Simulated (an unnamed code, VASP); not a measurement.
**Cross-check of LaAg between VASP and the unnamed code**

One calculation is typed for both programs; each brings its own data sets and cutoff. How far apart do they land?

Main program and level: unnamed code; plane waves, with VASP 6.6.1 beside it; relaxation of cell and atoms at PBEsol.

### 1. Set-up

Symmetry: Pm-3m, No. 221, cubic system. The conventional cell has a = 3.760 Å, b = 3.760 Å, c = 3.760 Å, α = 90.00°, β = 90.00°, γ = 90.00°. Nearest to La lie 8 Ag at 3.26 Å. Ag has 8 La at 3.26 Å nearest. Farther neighbours are not listed.

### 2. VASP: relaxation of cell and atoms, PBEsol

The relaxed volume is the usual yardstick between codes: its relative difference is about their pressure difference at one cell divided by the bulk modulus.

Lines of VASP's logs that name or quote its potential files are left out.

Input file INCAR:

```
SYSTEM = LaAg
PREC = Accurate
ENCUT = 520
EDIFF = 1E-06
NELM = 100
ISMEAR = -1
SIGMA = 0.05
LREAL = .FALSE.
ALGO = Normal
GGA = PS
NBANDS = 17
LORBIT = 11
LWAVE = .FALSE.
LCHARG = .FALSE.
KPAR = 2
IBRION = 2
NSW = 60
ISIF = 3
EDIFFG = -0.01
```

Input file POSCAR:

```
LaAg
1.0
    3.7600000000      0.0000000000      0.0000000000
    0.0000000000      3.7600000000      0.0000000000
    0.0000000000      0.0000000000      3.7600000000
La Ag
1 1
Direct
    0.5000000000      0.5000000000      0.5000000000
    0.0000000000      0.0000000000      0.0000000000
```

Input file KPOINTS:

```
Automatic mesh
0
Gamma
7 7 7
0 0 0
```

The projector-augmented-wave data sets are La and Ag (PBE family, release 64).

Command:

```
mpirun -np 2 vasp_std
```

Numbers of over 12 decimals in the logs are rounded to 6 here.

The log of the run:

```text
[banner, memory and clock lines left out]
running    2 mpi-ranks, on    1 nodes
 distrk:  each k-point on    1 cores,    2 groups
 distr:  one band on    1 cores,    1 groups

 POSCAR found type information on POSCAR LaAg
 POSCAR found :  2 types and       2 ions
|                                                                             |
|               ----> ADVICE to this user running VASP <----                  |
|                                                                             |
|     You enforced a specific xc type in the INCAR file but a different       |
|     [... a line on the potential file left out ...]
|     I HOPE YOU KNOW WHAT YOU ARE DOING!                                     |
|                                                                             |

 LDA part: xc-table for (Slater+PW92), standard interpolation
 POSCAR, INCAR and KPOINTS ok, starting setup
 FFT: planning ... GRIDC
 FFT: planning ... GRID_SOFT
 FFT: planning ... GRID
 WAVECAR not read
 entering main loop
       N       E                     dE             d eps       ncg     rms          rms(c)
DAV:   1     0.167872501253E+03    0.16787E+03   -0.90640E+03   720   0.185E+03
DAV:   2     0.152990346163E+02   -0.15257E+03   -0.14596E+03   817   0.260E+02
DAV:   3    -0.857030969816E+01   -0.23869E+02   -0.22766E+02  1072   0.113E+02
DAV:   4    -0.100633176464E+02   -0.14930E+01   -0.14718E+01  1229   0.307E+01
DAV:   5    -0.101209666255E+02   -0.57649E-01   -0.57541E-01   931   0.454E+00    0.706E+00
DAV:   6    -0.928937255210E+01    0.83159E+00   -0.12049E+01  1087   0.278E+01    0.452E+00
DAV:   7    -0.912320571325E+01    0.16617E+00   -0.11351E+00  1038   0.862E+00    0.139E+00
DAV:   8    -0.910461840917E+01    0.18587E-01   -0.17959E-01  1183   0.289E+00    0.553E-01
DAV:   9    -0.909953159887E+01    0.50868E-02   -0.20750E-02  1035   0.120E+00    0.136E-01
DAV:  10    -0.909932070138E+01    0.21090E-03   -0.19620E-03  1240   0.373E-01    0.210E-02
DAV:  11    -0.909933394497E+01   -0.13244E-04   -0.87221E-05  1068   0.592E-02    0.163E-02
DAV:  12    -0.909934480074E+01   -0.10856E-04   -0.58137E-05  1048   0.555E-02    0.106E-02
DAV:  13    -0.909934513942E+01   -0.33868E-06   -0.15969E-05  1167   0.327E-02    0.432E-03
DAV:  14    -0.909934601957E+01   -0.88015E-06   -0.64371E-06   952   0.166E-02
   1 F= -.90993460E+01 E0= -.90888935E+01  d E =-.909935E+01
 curvature:   0.00 expect dE= 0.000E+00 dE for cont linesearch  0.000E+00
 trial: gam= 0.00000 g(F)=  0.000E+00 g(S)=  0.210E-02 ort = 0.000E+00 (trialstep = 0.100E+01)
 search vector abs. value=  0.210E-02
 bond charge predicted
       N       E                     dE             d eps       ncg     rms          rms(c)
DAV:   1    -0.913632102489E+01   -0.36976E-01   -0.75776E-01   960   0.786E+00    0.124E+00
DAV:   2    -0.910291035180E+01    0.33411E-01   -0.16806E-01   977   0.384E+00    0.426E-01
DAV:   3    -0.910022365845E+01    0.26867E-02   -0.11080E-02  1156   0.109E+00    0.186E-01
DAV:   4    -0.909976981892E+01    0.45384E-03   -0.30229E-03  1089   0.407E-01    0.660E-02
DAV:   5    -0.909978826013E+01   -0.18441E-04   -0.37562E-04  1248   0.172E-01    0.491E-02
DAV:   6    -0.909981394099E+01   -0.25681E-04   -0.14455E-04  1144   0.944E-02    0.208E-02
DAV:   7    -0.909981996556E+01   -0.60246E-05   -0.81095E-05  1186   0.712E-02    0.604E-03
DAV:   8    -0.909982171758E+01   -0.17520E-05   -0.81041E-06  1239   0.213E-02    0.227E-03
DAV:   9    -0.909982203509E+01   -0.31751E-06   -0.24170E-06   804   0.989E-03
   2 F= -.90998220E+01 E0= -.90895044E+01  d E =-.476016E-03
 trial-energy change:   -0.000476  1 .order   -0.000564   -0.002098    0.000970
 step:   0.6444(harm=  0.6838)  dis= 0.00000  next Energy=    -9.099998 (dE=-0.652E-03)
 bond charge predicted
       N       E                     dE             d eps       ncg     rms          rms(c)
DAV:   1    -0.910455546352E+01   -0.47337E-02   -0.96094E-02   953   0.280E+00    0.445E-01
DAV:   2    -0.910035865900E+01    0.41968E-02   -0.20026E-02  1002   0.132E+00    0.151E-01
DAV:   3    -0.910003789680E+01    0.32076E-03   -0.12679E-03  1130   0.341E-01    0.701E-02
DAV:   4    -0.909998307518E+01    0.54822E-04   -0.28585E-04  1136   0.124E-01    0.281E-02
DAV:   5    -0.909998286546E+01    0.20972E-06   -0.48285E-05  1206   0.591E-02    0.114E-02
DAV:   6    -0.909998306741E+01   -0.20196E-06   -0.18113E-05  1245   0.361E-02    0.632E-03
DAV:   7    -0.909998261334E+01    0.45407E-06   -0.65164E-06  1042   0.202E-02
   3 F= -.90999826E+01 E0= -.90896205E+01  d E =-.636594E-03
 curvature:  -0.34 expect dE=-0.129E-05 dE for cont linesearch -0.129E-05
 trial: gam=-0.04095 g(F)=  0.214E-66 g(S)=  0.384E-05 ort = 0.898E-04 (trialstep = 0.929E+00)
 search vector abs. value=  0.713E-08
 reached required accuracy - stopping structural energy minimisation
```

Hardware: 2 MPI ranks of Intel Xeon Platinum 8488C (Sapphire Rapids), shared host.

From OUTCAR (step 2):

```text
ion  position               nearest neighbor table
   1  0.500  0.500  0.500-   2 3.26   2 3.26   2 3.26   2 3.26   2 3.26   2 3.26   2 3.26   2 3.26

  LATTYP: Found a simple cubic cell.
 ALAT       =     3.7600000000

 Subroutine GETGRP returns: Found 48 space group operations
 (whereof 48 operations were pure point group operations)

The static configuration has the point symmetry O_h .

 Found     20 irreducible k-points:

   k-points           NKPTS =     20   k-points in BZ     NKDIM =     20   number of bands    NBANDS=     17

   dimension x,y,z NGX =    28 NGY =   28 NGZ =   28
   dimension x,y,z NGXF=    56 NGYF=   56 NGZF=   56

   ENCUT  =  520.0 eV  38.22 Ry    6.18 a.u.   6.99  6.99  6.99*2*pi/ulx,y,z

   NELECT =      22.0000    total number of electrons

 k-points in reciprocal lattice and weights: Automatic mesh
   0.00000000  0.00000000  0.00000000       0.003
   0.14285714  0.00000000  0.00000000       0.017
   0.28571429  0.00000000  0.00000000       0.017
   0.42857143  0.00000000  0.00000000       0.017
   0.14285714  0.14285714  0.00000000       0.035
   0.28571429  0.14285714  0.00000000       0.070
   0.42857143  0.14285714  0.00000000       0.070
   0.28571429  0.28571429  0.00000000       0.035
   0.42857143  0.28571429  0.00000000       0.070
[...]
0.42857143  0.42857143  0.28571429       0.070
   0.42857143  0.42857143  0.42857143       0.023

 average (electrostatic) potential at core
       1 -95.9603       2 -71.1060

 E-fermi :   8.4156

 k-point     1 :       0.0000    0.0000    0.0000
  band No.  band energies     occupation
    ...
      6       2.9802      2.00000
      7       3.0436      2.00000
      8       3.6536      2.00000
      9       3.6536      2.00000
     10       3.6536      2.00000
     11       8.5416      0.14888
     12       8.5416      0.14888
     13      10.0939      0.00000
     14      10.0939      0.00000
     15      10.0940      0.00000
    ...

 k-point     2 :       0.1429    0.0000    0.0000
  band No.  band energies     occupation
    ...
      6       3.1155      2.00000
      7       3.3946      2.00000
      8       3.6494      2.00000
      9       3.6494      2.00000
     10       3.6638      2.00000
     11       8.4842      0.40461
     12       8.6924      0.00785
     13       9.9654      0.00000
     14      10.0790      0.00000
     15      10.0790      0.00000
    ...

 k-point     3 :       0.2857    0.0000    0.0000
  band No.  band energies     occupation
    ...
      8       3.6441      2.00000
      9       3.6869      2.00000
     10       4.3054      2.00000
     11       8.3470      1.59521
     12       8.4636      0.55351
     13       9.8546      0.00000
     14       9.9952      0.00000
     15       9.9952      0.00000
     16      10.0874      0.00000
     17      10.2155      0.00000

  Total       -0.0072842     -0.0072842     -0.0072842      0.0000000      0.0000000      0.0000000
  in kB       -0.2212988     -0.2212988     -0.2212988      0.0000000      0.0000000      0.0000000
  external PRESSURE =      -0.2212988 kB  Pullay stress =       0.0000000 kB

  energy-cutoff  :      520.00
  volume of cell :       52.74
      direct lattice vectors                 reciprocal lattice vectors
     3.750048486  0.000000000 -0.000000000     0.266663219  0.000000000 -0.000000000
     0.000000000  3.750048486  0.000000000    -0.000000000  0.266663219 -0.000000000
     0.000000000  0.000000000  3.750048486     0.000000000 -0.000000000  0.266663219

 POSITION                                       TOTAL-FORCE (eV/Angst)
 -----------------------------------------------------------------------------------
      1.87502      1.87502      1.87502         0.000000      0.000000      0.000000
      0.00000      0.00000      0.00000        -0.000000     -0.000000      0.000000
 -----------------------------------------------------------------------------------
    total drift:                               -0.000000      0.000000      0.000000

  FREE ENERGIE OF THE ION-ELECTRON SYSTEM (eV)
  ---------------------------------------------------
  free  energy   TOTEN  =        -9.0999826133 eV

  energy  without entropy=       -9.0792584650  energy(sigma->0) =       -9.08962054

 reached required accuracy - stopping structural energy minimisation

 total charge
# of ion       s       p       d       f       tot
--------------------------------------------------
    1        2.081   5.587   0.761   0.106   8.534
    2        0.574   0.272   9.059   0.000   9.904
--------------------------------------------------
tot          2.655   5.858   9.819   0.106  18.439

[... 3 further parts left out ...]
```

CONTCAR:

```
LaAg
   1.00000000000000
     3.7500484857360923    0.0000000000000000   -0.0000000000000000
     0.0000000000000000    3.7500484857360923    0.0000000000000000
     0.0000000000000000    0.0000000000000000    3.7500484857360923
  La              Ag
     1     1
Direct
     0.5000000000000000    0.5000000000000000    0.5000000000000000
     0.0000000000000000    0.0000000000000000    0.0000000000000000
```

### 3. The unnamed code: relaxation of cell and atoms, PBEsol

The unnamed code runs on its default PAW (the set named soft_2) files.

The same cell, functional, mesh and smearing now go to the unnamed code, which takes its cutoff from its data sets.

Input file input.yaml:

```yaml
crystal:
  lattice:
    - [3.76, 0.0, 0.0]
    - [0.0, 3.76, 0.0]
    - [0.0, 0.0, 3.76]
  atoms:
    - { symbol: La, position: [0.5, 0.5, 0.5] }
    - { symbol: Ag, position: [0.0, 0.0, 0.0] }
hamiltonian:
  xc: pbesol
  pseudopotentials: { kind: paw }
kpoints:
  mp_grid: { grid: [7, 7, 7] }
scf:
  occupations: { method: fermi_dirac, width: 0.05 }
relax:
  f_tol: 0.01
  max_steps: 60
  cell: { stress_tol: 0.05 }
output:
  forces: true
  stress: true
```

Command:

```
dft run input.yaml --threads 4 --pin off --max-ram 9216MiB --backend cpu --events-out ev --progress --plain --runs-dir out
```

The log of the run:

```text
Engine: dft, aarch64-unknown-linux-gnu
Pseudopotentials: kind: paw
Pseudopotential: La, paw, valence charge 11, recommended cutoff 420 eV (normal), La.paw
Pseudopotential: Ag, paw, valence charge 19, recommended cutoff 420 eV (normal), Ag.paw
Functional definition: PBEsol
  exchange = pbesol_x
  correlation = pbesol_c
Crystal: 2 atoms, lattice volume = 53.157 Å³
Basis set: ecut = 420 eV, 1021 PW (Γ), exchange–correlation on 54×54×54 points (8 copies of the dense FFT grid, shifted against one another)
Bands: 19, of which v1, the nominal top of the filled ones, is band 15 counted from 1 (14 counted from 0)
Symmetry: 48 space group operations
Space group: Pm-3m (ITA 221), of the structure as read, at distance tolerance 3.8e-5 Å
k-points: 20 of 343
Non-local potential: La, projectors of the file, l = 0: 3, l = 1: 2, l = 2: 2, l = 3: 3
Non-local potential: Ag, projectors of the file, l = 0: 3, l = 1: 2, l = 2: 2, l = 3: 1
PAW form: soft (Blöchl's): semilocal exchange-correlation on the pseudo side does not see the compensation charge
PAW frozen core: La, regenerated for the run's functional, and the local potential with it (the file was generated under x = pbe(κ = 0.804, μ = 0.219515), c = pbe(β = 0.066725))
PAW frozen core: Ag, regenerated for the run's functional, and the local potential with it (the file was generated under x = pbe(κ = 0.804, μ = 0.219515), c = pbe(β = 0.066725))
PAW one-centre angular grid: La, 590 points (default); XC on 64 Gauss nodes
PAW one-centre angular grid: Ag, 590 points (default); XC on 64 Gauss nodes
Initial density: superposition of atomic densities (neutral atoms: chi_scale 0, normalization atom), corrected by the library's trained network
Initial wavefunctions: pseudopotential atomic-orbital guess
Functional: x = pbesol(κ = 0.804, μ = 0.123457), c = pbesol(β = 0.046)
SCF iter   1: F=—  HF=-13683.972067 eV  |F-HF|=—  |Δ(HF+E_count)|=         —  Δρ=5.63e-3  dr2=1.60e-2  ethr=1.77e-3  ⟨swp⟩=3.4  Hψ=1442  notcnv=0
preconditioner: auto → Kerker (q_TF=auto, 2.480 Å⁻¹)  [metal: Δε(μ)=0.099 eV  Ē_g=8.863 eV  σ=0.050 eV  W_gap=0.46  n_scr=18 (ndim 8)  ℏωp=22.8 eV  f_vac=0.000  D(μ)=2.39/eV (n_scr^D=18)]
SCF iter   2: F=—  HF=-13683.968409 eV  |F-HF|=—  |Δ(HF+E_count)|=   3.66e-3  Δρ=1.62e-3  dr2=1.20e-3  ethr=5.32e-5  ⟨swp⟩=2.0  Hψ=815  notcnv=0
SCF iter   3: F=—  HF=-13683.968195 eV  |F-HF|=—  |Δ(HF+E_count)|=   2.14e-4  Δρ=9.49e-4  dr2=4.71e-4  ethr=4.00e-6  ⟨swp⟩=1.4  Hψ=403  notcnv=0
SCF iter   4: F=—  HF=-13683.968071 eV  |F-HF|=—  |Δ(HF+E_count)|=   1.25e-4  Δρ=1.37e-4  dr2=9.77e-6  ethr=1.57e-6  ⟨swp⟩=2.3  Hψ=629  notcnv=0
SCF iter   5: F=—  HF=-13683.968069 eV  |F-HF|=—  |Δ(HF+E_count)|=   1.87e-6  Δρ=4.02e-5  dr2=7.40e-7  ethr=3.26e-8  ⟨swp⟩=2.0  Hψ=607  notcnv=0
SCF iter   6: F=-13683.968069 eV  HF=-13683.968069 eV  |F-HF|=5.24e-10  |Δ(HF+E_count)|=   5.43e-8  Δρ=5.39e-6  dr2=1.23e-8  ethr=3.33e-10  ⟨swp⟩=5.8  Hψ=1471  notcnv=0
SCF 1 converged in 6 iterations: F = -13683.968069 eV  dr2 = 1.23e-8
  greatest PAW one-centre occupation: 1.001 electrons in one spin orbital (limit 2), on the Ag atom at site 1 (counted from 0), in its partial waves of l = 0
relax step   1: F+E_penalty+E_count = -13683.96806892 eV  Δ(F+E_penalty+E_count) = +0.000e0 eV  max|allowed force component| = 4.424e-29 eV/Å  Δτ_max = 0.0000 Å  P = -0.388 GPa  Ω = 53.157 Å³  (6 SCF iters, dr2 threshold 1.00e-7 eV, accepted)
[...]
relax step   2: F+E_penalty+E_count = -13683.96850658 eV  Δ(F+E_penalty+E_count) = -4.377e-4 eV  max|allowed force component| = 7.231e-31 eV/Å  Δτ_max = 0.0000 Å  P = +0.131 GPa  Ω = 52.677 Å³  energy of the carried Pulay correction = +4.570e-5 eV  (5 SCF iters, dr2 threshold 2.00e-7 eV, accepted)
[...]
relax step   3: F+E_penalty+E_count = -13683.96854359 eV  Δ(F+E_penalty+E_count) = -3.702e-5 eV  max|allowed force component| = 3.155e-30 eV/Å  Δτ_max = 0.0000 Å  P = -0.001 GPa  Ω = 52.797 Å³  energy of the carried Pulay correction = +3.423e-5 eV  (5 SCF iters, dr2 threshold 4.27e-8 eV, accepted)
[...]
relax step   4: F+E_penalty+E_count = -13683.96850558 eV  Δ(F+E_penalty+E_count) = +3.802e-5 eV  max|allowed force component| = 6.574e-30 eV/Å  Δτ_max = 0.0000 Å  P = -0.001 GPa  Ω = 52.797 Å³  stress off target by 5.74e-4 GPa  SCF on the basis re-selected at this cell (its energy is not comparable with the rows above)  (5 SCF iters)
basis re-selected at this cell: Δ(F+E_penalty+E_count) = +3.802e-5 eV, ΔP = +0.001 GPa vs the last step (what re-selecting the basis moved, of the pressure what is left beyond the Pulay correction that the steps carried, after the strain that the cell walked since its last selection, with what the two solves' SCF thresholds leave and, on support functions, any second-order correction that the steps lacked; it is no m [...]
SCF converged after 5 iterations
Free energy (F): -13683.968506 eV
Harris-Foulkes:  -13683.968506 eV  (|F-HF|=1.82e-12)
Internal energy: -13683.948024 eV  (E = F + TS)
E sigma→0 (E₀):  -13683.958265 eV
Entropy (-TS):   -0.020482 eV (-10.241 meV/atom)
Fermi energy:    13.512379 eV
--- Per-component energies (eV) ---
  E_band       = -336.708108
  E_kinetic    = 719.888444
  E_local      = -3281.762879  (includes V_loc(G=0)·N_el)
  E_nonlocal   = 177.724605
  E_hartree    = 1452.242957
  E_xc         = -322.368175
  E_vxc        = -382.024811  (∫ρ·V_xc dr)
  E_paw        = -9162.192093  (= ΣΔE_a)
  E_vpaw       = -475.019693  (= ΣTr[D̂ρ^β])
  E_aug_tail   = 0.000287  (compensation charges beyond the density's cutoff)
  E_ewald      = -3267.973418
  E_core_change = 0.492249  (= ΣΔE_core)
  E_smearing   = -0.020482  (= −TS)
  E_closure    = 0.000000  (closes the sum)
  Σ components = -13683.968506   (vs F -13683.968506, Δ=0.00e0)
--- Forces (eV/Å), atoms counted from 1 ---
  atom   1  La    -0.00000000     0.00000000     0.00000000
  atom   2  Ag     0.00000000     0.00000000    -0.00000000
  max |Σ_I F_I| component: 9.99e-30 eV/Å
--- Stress (GPa, compression-positive) ---
       -0.000574       0.000000       0.000000
        0.000000      -0.000574      -0.000000
        0.000000       0.000000      -0.000574
  P = ⅓ Tr σ = -0.0006 GPa (-0.006 kbar)
--- Relaxed structure (3 steps of the walk, 3 accepted, 1 SCFs on fresh bases) ---
  F+E_penalty+E_count = -13683.96850558 eV   max|allowed force component| = 6.574e-30 eV/Å   (the final SCF, on the basis selected at the relaxed cell)
  cell:  # Å, volume = 52.7972 Å³
    - [3.751488, 0, 0]
    - [0, 3.751488, 0]
    - [0, 0, 3.751488]
  atoms:
    - { symbol: La, position: [0.500000, 0.500000, 0.500000] }
    - { symbol: Ag, position: [0, 0, 0] }
```

Run time: 1.5 s. Hardware: 4 threads of Arm Neoverse V2, shared host; peak memory 0.35 GiB.

### 4. Side by side

Known differences besides the PAW data sets themselves: both relaxations stop at a tolerance, which leaves soft axes loose, and VASP keeps its plane-wave basis; the data sets hold 30 valence electrons in the unnamed code (default PAW (the set named soft_2) files) and 22 in VASP; the cutoff is 420 eV in the unnamed code and 520 eV in VASP; the unnamed code makes its cores anew for this functional, VASP keeps those of its PBE data sets; VASP leaves aspherical gradient terms in its spheres out (LASPH is not set), the unnamed code keeps them; the unnamed code adds a Pulay correction to the stress that steers its cell, VASP none. Total energies have different zeros and are not compared.

Compared:

```csv
quantity,unnamed code,VASP,difference
volume (Å³),52.80,52.74,+0.12 %
"edge a after relaxation, in the typed setting (Å)",3.752,3.750,+0.04 %
```

The walks stopped with 0.00 GPa left in the unnamed code and -0.02 GPa in VASP; each walk ends within a tolerance, so the volume difference is uncertain by about these residues over the bulk modulus, most in soft cells.

### 5. Results

* difference in volume (relaxation of cell and atoms, PBEsol): 0.12 %

What this shows: The difference in volume is 0.12 % (relaxation of cell and atoms, PBEsol), within the 1.2 % picked in this series as the mark of a large difference, as far as the stopping tolerances let one tell. Differences of this kind measure data sets and numerical settings, not the functional's error against experiment.

[Lines on the potential files, build, host, timing and source positions are cut from VASP's logs without a mark.]

[Logs are printed without paths, hosts, clocks, repeated set-up lines and the standing remarks that a program may print on its own settings, such as how far it seeks lower states.]

[Hosts, paths, dates, database ids (printed as entryN), source tags and the programs' standing remarks are cut or masked in the printed files.]
